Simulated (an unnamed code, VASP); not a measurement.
## SnS2 in two plane-wave programs

Aim: how closely do two programs agree when they are given the same cell, functional and k mesh? Of the first pair: The structure shown is the start of the unnamed-code relaxation below; VASP solves that cell, so the two are compared at the walk's first step.

Method: plane waves, with VASP 6.6.1 beside it; PBE, in the unnamed code.

### 1. Set-up

The cell holds 3 atoms: 1 Sn and 2 S. Its edges and angles: a = 3.250 Å, b = 3.250 Å, c = 29.124 Å, α = 90.0°, β = 90.0°, γ = 60.0°. Vacuum lies along c. The height across the vacuum is the one that the program set for its solve, not the one typed.

### 2. The unnamed code: relaxation, PBE

The unnamed code runs on its default PAW (the set named soft_2) files.

The two programs are compared at the cell with which this relaxation starts, whose forces are those of its first step.

Input file input.yaml:

```yaml
crystal:
  lattice:
    - [3.24957905, 0.0, 0.0]
    - [1.62491352, 2.81414642, 0.0]
    - [0.0, 0.0, 18.80506101]
  atoms:
    - { symbol: Sn, position: [0.0, 0.0, 0.5000806] }
    - { symbol: S, position: [0.33278501, 0.33278501, 0.57077285] }
    - { symbol: S, position: [0.66604039, 0.66604039, 0.42922715] }
  periodic: [true, true, false]
kpoints:
  mp_grid: { grid: [9, 9, 1] }
scf:
  occupations: { method: fermi_dirac, width: 0.05 }
hamiltonian:
  xc: pbe
  pseudopotentials: { kind: paw }
output:
  forces: true
  stress: true
relax:
  f_tol: 0.02
  max_steps: 50
  cell: {}
```

Run with:

```
dft run input.yaml --threads 4 --pin off --max-ram 8192MiB --backend cpu --events-out ev --progress --plain --runs-dir out
```

Numbers of over 12 decimals in the logs are rounded to 6 here.

The program printed:

```text
Warning: crystal.periodic: the lattice vector that does not repeat stood 0.000° off the slab's normal, 18.805 Å along it as the deck builds it. The run solves the slab on a vector along the normal, 29.124 Å long, with every atom where it was (on the deck's vector they left 16.14 Å outside them, and the widest stretch free of ions among them is 1.33 Å). A fractional position that the run reports is one of the run's ce [...]
crystal.periodic: the lattice vector that does not repeat stood 0.000° off the slab's normal, 18.805 Å along it as the deck builds it. The run solves the slab on a vector along the normal, 29.124 Å long, with every atom where it was (on the deck's vector they left 16.14 Å outside them, and the widest stretch free of ions among them is 1.33 Å). A fractional position that the run reports is one of the run's cell, which [...]
Engine: dft, x86_64-unknown-linux-gnu
Pseudopotentials: kind: paw
Pseudopotential: Sn, paw, valence charge 14, recommended cutoff 420 eV (normal), Sn.paw
Pseudopotential: S, paw, valence charge 6, recommended cutoff 420 eV (normal), S.paw
Functional definition: PBE
  parameter kappa = 0.804
  parameter beta = 0.066725
  exchange = pbe_x(kappa = kappa, mu = beta*pi^2/3)
  correlation = pbe_c(beta = beta)
Crystal: 3 atoms, lattice volume = 266.329 Å³
Basis set: ecut = 420 eV, 5317 PW (Γ), exchange–correlation on 48×48×400 points (8 copies of the dense FFT grid, shifted against one another)
Bands: 17, of which v1, the nominal top of the filled ones, is band 13 counted from 1 (12 counted from 0)
Symmetry: 2 space group operations
Space group: Cm (ITA 8), of the structure as read, at distance tolerance 6.4e-5 Å
k-points: 25 of 81 (time reversal used)
Non-local potential: Sn, projectors of the file, l = 0: 2, l = 1: 2, l = 2: 2, l = 3: 2
Non-local potential: S, projectors of the file, l = 0: 2, l = 1: 2, l = 2: 2
PAW form: soft (Blöchl's): semilocal exchange-correlation on the pseudo side does not see the compensation charge
PAW one-centre angular grid: Sn, 590 points (default); XC on 64 Gauss nodes
PAW one-centre angular grid: S, 110 points (default); XC on 64 Gauss nodes
Initial density: superposition of atomic densities (neutral atoms: chi_scale 0, normalization atom), corrected by the library's trained network
Initial wavefunctions: pseudopotential atomic-orbital guess
Functional: x = pbe(κ = 0.804, μ = 0.219515), c = pbe(β = 0.066725)
SCF iter   1: F=—  HF=-7826.488261 eV  |F-HF|=—  |Δ(HF+E_count)|=         —  Δρ=1.11e-3  dr2=3.57e-3  ethr=1.77e-3  ⟨swp⟩=17.6  Hψ=5115  notcnv=0
preconditioner: auto → none  [insulator: Δε(μ)=2.140 eV  Ē_g=17.492 eV  σ=0.050 eV  W_gap=1.00  n_scr=16 (ndim 8)  ℏωp=11.6 eV  f_vac=0.775  D(μ)=0.00/eV (n_scr^D=0)  ε∞_Penn≈1.4]
[...]
Basis set: ecut = 420 eV, 6793 PW (Γ), exchange–correlation on 50×50×400 points (8 copies of the dense FFT grid, shifted against one another)
Initial wavefunctions: pseudopotential atomic-orbital guess (no wavefunctions were taken with the density)
iter 1 solved again at ethr=7.90e-7 eV; its pass at ethr=3.10e-3 eV (dr2=2.05e-4 eV) is discarded
SCF iter   1: F=—  HF=-7829.477662 eV  |F-HF|=—  |Δ(HF+E_count)|=         —  Δρ=1.30e-4  dr2=8.24e-6  ethr=7.90e-7  ⟨swp⟩=4.7  Hψ=5960  notcnv=0
preconditioner: auto → none  [insulator: Δε(μ)=1.631 eV  Ē_g=15.893 eV  σ=0.050 eV  W_gap=1.00  n_scr=16 (ndim 8)  ℏωp=10.2 eV  f_vac=0.766  D(μ)=0.00/eV (n_scr^D=0)  ε∞_Penn≈1.4]
SCF iter   2: F=—  HF=-7829.477672 eV  |F-HF|=—  |Δ(HF+E_count)|=   1.05e-5  Δρ=6.66e-5  dr2=2.77e-6  ethr=3.17e-8  ⟨swp⟩=3.2  Hψ=807  notcnv=0
SCF iter   3: F=—  HF=-7829.477669 eV  |F-HF|=—  |Δ(HF+E_count)|=   3.71e-6  Δρ=3.03e-5  dr2=9.23e-6  ethr=1.07e-8  ⟨swp⟩=3.1  Hψ=822  notcnv=0  recentre
SCF iter   4: F=—  HF=-7829.477670 eV  |F-HF|=—  |Δ(HF+E_count)|=   1.60e-6  Δρ=1.74e-5  dr2=8.61e-6  ethr=1.07e-8  ⟨swp⟩=3.3  Hψ=804  notcnv=0
SCF iter   5: F=—  HF=-7829.477669 eV  |F-HF|=—  |Δ(HF+E_count)|=   7.95e-7  Δρ=2.43e-6  dr2=1.02e-8  ethr=1.07e-8  ⟨swp⟩=2.5  Hψ=563  notcnv=0
SCF iter   6: F=—  HF=-7829.477669 eV  |F-HF|=—  |Δ(HF+E_count)|=   5.23e-9  Δρ=8.34e-7  dr2=1.50e-9  ethr=3.91e-11  ⟨swp⟩=4.1  Hψ=1157  notcnv=0
SCF iter   7: F=—  HF=-7829.477669 eV  |F-HF|=—  |Δ(HF+E_count)|=  5.97e-10  Δρ=3.76e-7  dr2=1.60e-10  ethr=5.77e-12  ⟨swp⟩=2.4  Hψ=772  notcnv=0
SCF iter   8: F=-7829.477669 eV  HF=-7829.477669 eV  |F-HF|=7.82e-11  |Δ(HF+E_count)|=  8.89e-10  Δρ=8.31e-8  dr2=6.13e-12  ethr=1.00e-12  ⟨swp⟩=7.5  Hψ=3114  notcnv=0
SCF 7 converged in 8 iterations: F = -7829.477669 eV  dr2 = 6.13e-12
relax step   7: F+E_penalty+E_count = -7829.47766935 eV  Δ(F+E_penalty+E_count) = -1.193e-2 eV  max|allowed force component| = 9.920e-3 eV/Å  Δτ_max = 0.0000 Å  P = +0.091 N/m  Ω = 344.666 Å³  fix = [c, alpha, beta]  reactions: c +0.000 N/m; alpha -0.000, beta -0.000 N/m/rad  stress off target by 9.14e-2 N/m on what of the cell is left free  SCF on the basis re-selected at this cell (its energy is not comparable with the rows above)  (8 SCF iters)
[...]
relax step   8: F+E_penalty+E_count = -7829.47768954 eV  Δ(F+E_penalty+E_count) = -2.019e-5 eV  max|allowed force component| = 1.937e-2 eV/Å  Δτ_max = 0.0047 Å  P = +0.016 N/m  Ω = 345.664 Å³  energy of the carried Pulay correction = -5.043e-5 eV  fix = [c, alpha, beta]  reactions: c +0.000 N/m; alpha -0.000, beta -0.000 N/m/rad  (6 SCF iters, dr2 threshold 1.30e-8 eV, accepted)
[...]
relax step   9: F+E_penalty+E_count = -7829.47773471 eV  Δ(F+E_penalty+E_count) = -4.517e-5 eV  max|allowed force component| = 1.929e-2 eV/Å  Δτ_max = 0.0000 Å  P = +0.016 N/m  Ω = 345.664 Å³  fix = [c, alpha, beta]  reactions: c +0.000 N/m; alpha -0.000, beta -0.000 N/m/rad  stress off target by 1.63e-2 N/m on what of the cell is left free  SCF on the basis re-selected at this cell (its energy is not comparable with the rows above)  (7 SCF iters)
basis re-selected at this cell: Δ(F+E_penalty+E_count) = -4.517e-5 eV, ΔP = +0.000 N/m vs the last step (what re-selecting the basis moved, of the pressure what is left beyond the Pulay correction that the steps carried, after the strain that the cell walked since its last selection, with what the two solves' SCF thresholds leave and, on support functions, any second-order correction that the steps lacked; it is no m [...]
SCF converged after 7 iterations
Free energy (F): -7829.477735 eV
Harris-Foulkes:  -7829.477735 eV  (|F-HF|=1.31e-10)
Internal energy: -7829.477735 eV  (E = F + TS)
E sigma→0 (E₀):  -7829.477735 eV
Entropy (-TS):   -0.000000 eV (-0.000 meV/atom)
Fermi energy:    -6.004321 eV
--- Per-component energies (eV) ---
  E_band       = -458.882456
  E_kinetic    = 399.133964
  E_local      = -31963.038054  (includes V_loc(G=0)·N_el)
  E_nonlocal   = 26.844356
  E_hartree    = 15860.411359
  E_xc         = -574.036032
  E_vxc        = -267.812462  (∫ρ·V_xc dr)
  E_paw        = -5343.143298  (= ΣΔE_a)
  E_vpaw       = -374.833004  (= ΣTr[D̂ρ^β])
  E_aug_tail   = 0.000003  (compensation charges beyond the density's cutoff)
  E_ewald      = 13764.349969
  E_smearing   = -0.000000  (= −TS)
  E_closure    = -0.000000  (closes the sum)
  Σ components = -7829.477735   (vs F -7829.477735, Δ=0.00e0)
--- Forces (eV/Å), atoms counted from 1 ---
  atom   1  Sn    -0.00002011    -0.00001161     0.00007058
  atom   2  S      0.00002376     0.00001372     0.01922071
  atom   3  S     -0.00000360    -0.00000208    -0.01929183
  max |Σ_I F_I| component: 5.37e-7 eV/Å
--- 2D stress c σ (N/m, compression-positive) ---
        0.016274      -0.000018       0.000000
       -0.000018       0.016295       0.000000
        0.000000       0.000000       0.000000
  P = ½ c Tr σ = 0.0163 N/m
--- Relaxed structure (7 steps of the walk, 7 accepted, 2 SCFs on fresh bases) ---
  F+E_penalty+E_count = -7829.47773471 eV   max|allowed force component| = 1.929e-2 eV/Å   (the final SCF, on the basis selected at the relaxed cell)
  cell:  # Å, volume = 345.6637 Å³
    - [3.702026, -8.020814376179327e-5, 0]
    - [1.851085, 3.206007, 0]
    - [0, 0, 29.123551]
  atoms:
    - { symbol: Sn, position: [-0.000391116, -0.000391116, 0.322867] }
    - { symbol: S, position: [0.332941, 0.332941, 0.373558] }
    - { symbol: S, position: [0.666276, 0.666276, 0.272177] }
```

Wall time 18 s (4 threads of Intel Xeon 6975P-C (Granite Rapids), shared host); peak memory 0.63 GiB.

The column dr2 measures how far the density is from self-consistency, as an energy; F and HF (Harris–Foulkes) agree once it is small.

### 3. VASP: single point, PBE, start cell, pair 1

The same cell, functional, mesh and smearing now go to VASP, with its own data sets.

Lines of VASP's logs that name or quote its potential files are left out.

Input file INCAR:

```
SYSTEM = SnS2
PREC = Accurate
ENCUT = 400
EDIFF = 1E-06
NELM = 120
ISMEAR = -1
SIGMA = 0.05
LREAL = .FALSE.
ALGO = Normal
GGA = PE
NBANDS = 19
LORBIT = 11
LWAVE = .FALSE.
LCHARG = .FALSE.
ISIF = 2
LDIPOL = .TRUE.
IDIPOL = 3
DIPOL = 0.5 0.5 0.323
LVHAR = .TRUE.
LASPH = .TRUE.
GGA_COMPAT = .FALSE.
EFERMI = MIDGAP
NELMDL = -8
KPAR = 2
```

Input file POSCAR:

```
SnS2
1.0
    3.2495790000      0.0000000000      0.0000000000
    1.6249140000      2.8141460000      0.0000000000
    0.0000000000      0.0000000000     29.1235510000
Sn S
1 2
Direct
    0.0000000000      0.0000000000      0.3229017643
    0.3327848777      0.3327851505      0.3685477090
    0.6660403048      0.6660404258      0.2771517457
```

Input file KPOINTS:

```
Automatic mesh
0
Gamma
9 9 1
0 0 0
```

The projector-augmented-wave data sets are Sn_d and S (PBE family, release 64).

Run with:

```
mpirun -np 2 vasp_std
```

The program printed:

```text
[banner, memory and clock lines left out]
running    2 mpi-ranks, on    1 nodes
 distrk:  each k-point on    1 cores,    2 groups
 distr:  one band on    1 cores,    1 groups

 POSCAR found type information on POSCAR SnS
 POSCAR found :  2 types and       3 ions
 LDA part: xc-table for (Slater+PW92), standard interpolation
 POSCAR, INCAR and KPOINTS ok, starting setup
 FFT: planning ... GRIDC
 FFT: planning ... GRID_SOFT
 FFT: planning ... GRID
 WAVECAR not read
 entering main loop
       N       E                     dE             d eps       ncg     rms          rms(c)
DAV:   1     0.191373314090E+03    0.19137E+03   -0.10332E+04  1150   0.917E+02
DAV:   2     0.996102595002E+01   -0.18141E+03   -0.17401E+03  1258   0.231E+02
DAV:   3    -0.104261243122E+02   -0.20387E+02   -0.20338E+02  1205   0.978E+01
DAV:   4    -0.110144426714E+02   -0.58832E+00   -0.58787E+00  1521   0.186E+01
DAV:   5    -0.110203980509E+02   -0.59554E-02   -0.59544E-02  1448   0.175E+00
DAV:   6    -0.110206347793E+02   -0.23673E-03   -0.23673E-03  1541   0.257E-01
DAV:   7    -0.110206404430E+02   -0.56638E-05   -0.56637E-05  1480   0.336E-02
DAV:   8    -0.110206405787E+02   -0.13564E-06   -0.13558E-06  1307   0.522E-03    0.153E+01
DAV:   9    -0.103688112684E+02    0.65183E+00   -0.97376E-01  1421   0.124E+01    0.101E+01
DAV:  10    -0.102821986946E+02    0.86613E-01   -0.11115E+00  1434   0.825E+00    0.152E+00
DAV:  11    -0.102443393776E+02    0.37859E-01   -0.23368E-01  1288   0.535E+00    0.942E-01
DAV:  12    -0.102448586960E+02   -0.51932E-03   -0.88067E-03  1167   0.743E-01    0.415E-01
DAV:  13    -0.102446369509E+02    0.22175E-03   -0.13474E-03  1505   0.599E-01    0.452E-01
DAV:  14    -0.102444515471E+02    0.18540E-03   -0.42273E-04  1343   0.138E-01    0.170E-01
[...]
DAV:  20    -0.102447742934E+02   -0.15529E-04   -0.63349E-07  1198   0.459E-03    0.705E-03
DAV:  21    -0.102448057787E+02   -0.31485E-04   -0.60329E-07   998   0.288E-03    0.267E-03
DAV:  22    -0.102448110738E+02   -0.52951E-05   -0.12177E-07  1130   0.214E-03    0.137E-03
DAV:  23    -0.102448234863E+02   -0.12412E-04   -0.39878E-07   946   0.195E-03    0.242E-03
DAV:  24    -0.102448253661E+02   -0.18798E-05   -0.24391E-08  1126   0.984E-04    0.394E-04
DAV:  25    -0.102448272043E+02   -0.18382E-05   -0.17476E-08   988   0.673E-04    0.191E-04
DAV:  26    -0.102448287808E+02   -0.15765E-05   -0.30585E-08  1021   0.530E-04    0.352E-04
DAV:  27    -0.102448290631E+02   -0.28226E-06   -0.33298E-09  1003   0.344E-04
   1 F= -.10244829E+02 E0= -.10244829E+02  d E =-.146520E-09
```

Hardware: 2 MPI ranks of Intel Xeon Platinum 8488C (Sapphire Rapids), shared host.

(Continued in part 2 of 2.)

[Lines on the potential files, build, host, timing and source positions are cut from VASP's logs without a mark.]

[Logs are printed without paths, hosts, clocks, repeated set-up lines and the standing remarks that a program may print on its own settings, such as how far it seeks lower states.]

[Hosts, paths, dates, database ids (printed as entryN), source tags and the programs' standing remarks are cut or masked in the printed files.]

[VASP runs that did not converge can be left out without a line of their own.]
